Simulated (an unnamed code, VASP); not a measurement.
# SnTe: VASP beside the unnamed code, part 2 of 2

One calculation is typed for both programs; each brings its own data sets. How far apart do they land? The structure shown is the end of the unnamed-code relaxation below.

VASP 6.6.1 and the unnamed code.

So far: Starting point; the unnamed code: relaxation, LDA; VASP: single point, LDA, pair 1; Side by side.

### Step 6. VASP: single point, LDA, pair 2

Level of this step: LDA; plane waves and PAW (Sn_d, Te) (VASP).

The same cell, functional (in two slightly different forms), mesh and smearing now go to VASP, with its own data sets.

INCAR

```
SYSTEM = SnTe
PREC = Accurate
ENCUT = 500
EDIFF = 1E-06
NELM = 120
ISMEAR = 0
SIGMA = 0.01
LREAL = .FALSE.
ALGO = Normal
GGA = PW92
NBANDS = 16
LORBIT = 11
LWAVE = .FALSE.
LCHARG = .FALSE.
ISIF = 2
LASPH = .TRUE.
GGA_COMPAT = .FALSE.
EFERMI = MIDGAP
KPAR = 2
```

POSCAR

```
SnTe
1.0
    0.0000000000      3.1193732932      3.0243098712
    3.1193732932      0.0000000000      3.0243098712
    3.1193732932      3.1193732932      0.0000000000
Sn Te
1 1
Direct
    0.0000000000      0.0000000000      0.0000000000
    0.5000000000      0.5000000000      0.5000000000
```

KPOINTS

```
Automatic mesh
0
Gamma
12 12 12
0 0 0
```

The projector-augmented-wave data sets are Sn_d and Te (LDA family, release 64).

The run is started by

```
> mpirun -np 2 vasp_std
```

Numbers of over 12 decimals in the logs are rounded to 6 here.

The log of the run:

```text
[banner, memory and clock lines left out]
running    2 mpi-ranks, on    1 nodes
[...]
[... a notice as in an earlier step ...]

 LDA part: xc-table for (Slater(with rela. corr.)+PW92), standard interpolation
 POSCAR, INCAR and KPOINTS ok, starting setup
[...]
entering main loop
       N       E                     dE             d eps       ncg     rms          rms(c)
DAV:   1     0.122338205642E+03    0.12234E+03   -0.94751E+03  5272   0.142E+03
DAV:   2     0.126032227187E+01   -0.12108E+03   -0.11844E+03  5744   0.350E+02
DAV:   3    -0.857301982521E+01   -0.98333E+01   -0.98054E+01  6664   0.875E+01
DAV:   4    -0.883671611992E+01   -0.26370E+00   -0.26365E+00  6408   0.158E+01
[...]
DAV:  10    -0.879487011082E+01    0.15500E-04   -0.56747E-05  6768   0.711E-02    0.249E-02
DAV:  11    -0.879487058028E+01   -0.46946E-06   -0.14256E-05  6976   0.345E-02    0.900E-03
DAV:  12    -0.879487026799E+01    0.31229E-06   -0.13933E-06  4104   0.129E-02
   1 F= -.87948703E+01 E0= -.87948703E+01  d E =-.414936E-97
```

Parts of OUTCAR (step 6):

```text
  Total        0.0134752      0.0134752      1.9585515      0.0000000      0.0000000     -0.0000000
  in kB        0.3668227      0.3668227     53.3156356      0.0000000      0.0000000     -0.0000000
  external PRESSURE =      18.0164270 kB  Pullay stress =       0.0000000 kB

 POSITION                                       TOTAL-FORCE (eV/Angst)
 -----------------------------------------------------------------------------------
      0.00000      0.00000      0.00000         0.000000     -0.000000      0.000000
      3.11937      3.11937      3.02431        -0.000000      0.000000      0.000000
 -----------------------------------------------------------------------------------
    total drift:                                0.000000     -0.000000     -0.000000

  FREE ENERGIE OF THE ION-ELECTRON SYSTEM (eV)
  ---------------------------------------------------
  free  energy   TOTEN  =        -8.7948702680 eV

  energy  without entropy=       -8.7948702680  energy(sigma->0) =       -8.79487027

[... 1 part as in an earlier step ...]

[... 2 further parts left out ...]
[key lines of the parts left out:]
E-fermi :   7.5523
```

The run ends at a pressure of 1.80 GPa.

### Step 7. Side by side

What differs besides the data sets and the points named for the pairs above, as far as they apply: the data sets hold 30 valence electrons in the unnamed code (on its PAW soft_1 files) and 20 in VASP. Total energies have different zeros and are not compared.

Compared:

| quantity | unnamed code | VASP | difference |
| --- | --- | --- | --- |
| pressure (GPa) | 1.75 | 1.80 | -0.05 |
| gap on the k mesh (eV) | 0.294 | 0.293 | +0.001 |

A gap on the mesh is an upper bound, since the band edges may lie between its points.

### Step 8. The unnamed code: relaxation, LDA

This run makes the geometry at which the two programs are then compared. The cell compared in this pair holds 59.44 Å³, against 58.86 Å³ for the pair before.

The structure compared here is the end of the unnamed-code relaxation.

input.yaml

```yaml
crystal:
  lattice:
    - [0.0, 3.1183987091, 3.0554883235]
    - [3.1183987091, 0.0, 3.0554883235]
    - [3.1183987091, 3.1183987091, 0.0]
  atoms:
    - { symbol: Sn, position: [0.0, 0.0, 0.0] }
    - { symbol: Te, position: [0.5, 0.5, 0.5] }
  conventional_axes: [[-1, 1, 1], [1, -1, 1], [1, 1, -1]]
kpoints:
  mp_grid: { grid: [12, 12, 12] }
hamiltonian:
  xc: lda
  pseudopotentials: { kind: paw, paw: { folder: soft_1 }, xc_functional: pbe }
scf:
  occupations: { method: gaussian, width: 0.01 }
output:
  forces: true
  stress: true
  eigenvalues: true
relax:
  adjacent_minimum: "off"
  f_tol: 0.001
  max_steps: 60
  cell: { stress_tol: 0.01, fix: [c, angles] }
```

The run is started by

```
> dft run input.yaml --threads 4 --pin off --max-ram 10240MiB --backend cpu --events-out ev --progress --plain --runs-dir out
```

The log of the run:

```text
[...]
Crystal: 2 atoms, lattice volume = 59.426 Å³
Basis set: ecut = 420 eV, 1195 PW (Γ)
Bands: 19, of which v1, the nominal top of the filled ones, is band 15 counted from 1 (14 counted from 0)
Symmetry: 16 space group operations
[...]
k-points: 163 of 1728
[...]
k-point 162: bands = [... 11 lower, 3.4435, 4.2094, 6.1544, 6.1544, 12.1258, 15.2098, 15.2098, 17.0718]
--- Relaxed structure (3 steps of the walk, 3 accepted, 1 SCFs on fresh bases) ---
[...]
cell:  # Å, volume = 59.4427 Å³
    - [0.0, 3.118845, 3.0554883235]
    - [3.118845, 0.0, 3.0554883235]
    - [3.118845, 3.118845, 0.0]
  atoms:
    - { symbol: Sn, position: [0, 0, 0] }
    - { symbol: Te, position: [0.5, 0.5, 0.5] }
[key lines of the parts left out:]
SCF converged after 9 iterations
Free energy (F): -12707.398453 eV
Fermi energy:    10.200104 eV
P = ⅓ Tr σ = 1.1000 GPa (11.000 kbar)
```

Wall time 11 s (4 threads of Arm Neoverse V1, shared host); peak memory 0.47 GiB.

### Step 9. VASP: single point, LDA, pair 3

The same cell, functional (in two slightly different forms), mesh and smearing now go to VASP, with its own data sets.

INCAR is that of step 6.

POSCAR

```
SnTe
1.0
    0.0000000000      3.1188452236      3.0554883235
    3.1188452236      0.0000000000      3.0554883235
    3.1188452236      3.1188452236      0.0000000000
Sn Te
1 1
Direct
    0.0000000000      0.0000000000      0.0000000000
    0.5000000000      0.5000000000      0.5000000000
```

KPOINTS is that of step 6.

The run is started by

```
> mpirun -np 2 vasp_std
```

The log of the run:

```text
[... set-up lines as in an earlier step ...]
 entering main loop
       N       E                     dE             d eps       ncg     rms          rms(c)
DAV:   1     0.121947712266E+03    0.12195E+03   -0.94421E+03  5304   0.141E+03
DAV:   2     0.157054219834E+01   -0.12038E+03   -0.11779E+03  5664   0.355E+02
DAV:   3    -0.857801192063E+01   -0.10149E+02   -0.10077E+02  6528   0.888E+01
DAV:   4    -0.885366218256E+01   -0.27565E+00   -0.27560E+00  6344   0.160E+01
[...]
DAV:  10    -0.881143155031E+01    0.18559E-04   -0.64460E-05  6856   0.752E-02    0.238E-02
DAV:  11    -0.881143195866E+01   -0.40835E-06   -0.18704E-05  6992   0.374E-02    0.124E-02
DAV:  12    -0.881143157494E+01    0.38372E-06   -0.18371E-06  5120   0.130E-02
   1 F= -.88114316E+01 E0= -.88114316E+01  d E =-.363740E-93
```

Hardware: 2 MPI ranks of Intel Xeon Platinum 8488C (Sapphire Rapids), shared host.

Parts of OUTCAR (step 9):

```text
  Total        0.0154482      0.0154482      1.2464033      0.0000000     -0.0000000     -0.0000000
  in kB        0.4163813      0.4163813     33.5947105      0.0000000     -0.0000000     -0.0000000
  external PRESSURE =      11.4758244 kB  Pullay stress =       0.0000000 kB

 POSITION                                       TOTAL-FORCE (eV/Angst)
 -----------------------------------------------------------------------------------
      0.00000      0.00000      0.00000         0.000000     -0.000000     -0.000000
      3.11885      3.11885      3.05549        -0.000000      0.000000      0.000000
 -----------------------------------------------------------------------------------
    total drift:                                0.000000     -0.000000     -0.000000

  FREE ENERGIE OF THE ION-ELECTRON SYSTEM (eV)
  ---------------------------------------------------
  free  energy   TOTEN  =        -8.8114315749 eV

  energy  without entropy=       -8.8114315749  energy(sigma->0) =       -8.81143157

[... 1 part as in an earlier step ...]

[... 2 further parts left out ...]
[key lines of the parts left out:]
E-fermi :   7.4465
```

The run ends at a pressure of 1.15 GPa.

### Step 10. Comparison

What differs besides the data sets and the points named for the pairs above, as far as they apply: the data sets hold 30 valence electrons in the unnamed code (on its PAW soft_1 files) and 20 in VASP. Total energies have different zeros and are not compared.

Compared:

| quantity | unnamed code | VASP | difference |
| --- | --- | --- | --- |
| pressure (GPa) | 1.10 | 1.15 | -0.05 |
| gap on the k mesh (eV) | 0.287 | 0.286 | +0.001 |

A gap on the mesh is an upper bound, since the band edges may lie between its points.

### Step 11. What came out

| Quantity | Value |
| --- | --- |
| difference in gap on the k mesh (single point, LDA, pair 1) | 0.025 eV |
| difference in gap on the k mesh (single point, LDA, pair 2) | 9.7e-4 eV |
| difference in gap on the k mesh (single point, LDA, pair 3) | 5.3e-4 eV |

The difference in gap on the k mesh is 0.025 eV (single point, LDA, pair 1), within the 0.08 eV picked in this series as the mark of a large difference. The data sets hold unlike numbers of valence electrons (30 in the unnamed code and 20 in VASP), so part of the differences may come from the potentials. 1 further pair of this series is not shown here. Such differences can come from data sets, numerical settings and the points named under the comparisons, not from the functional's error against experiment.

[Lines on the potential files, build, host, timing and source positions are cut from VASP's logs without a mark.]

[Logs are printed without paths, hosts, clocks, repeated set-up lines and the standing remarks that a program may print on its own settings, such as how far it seeks lower states.]

[Hosts, paths, dates, database ids (printed as entryN), source tags and the programs' standing remarks are cut or masked in the printed files.]

[VASP runs that did not converge can be left out without a line of their own.]
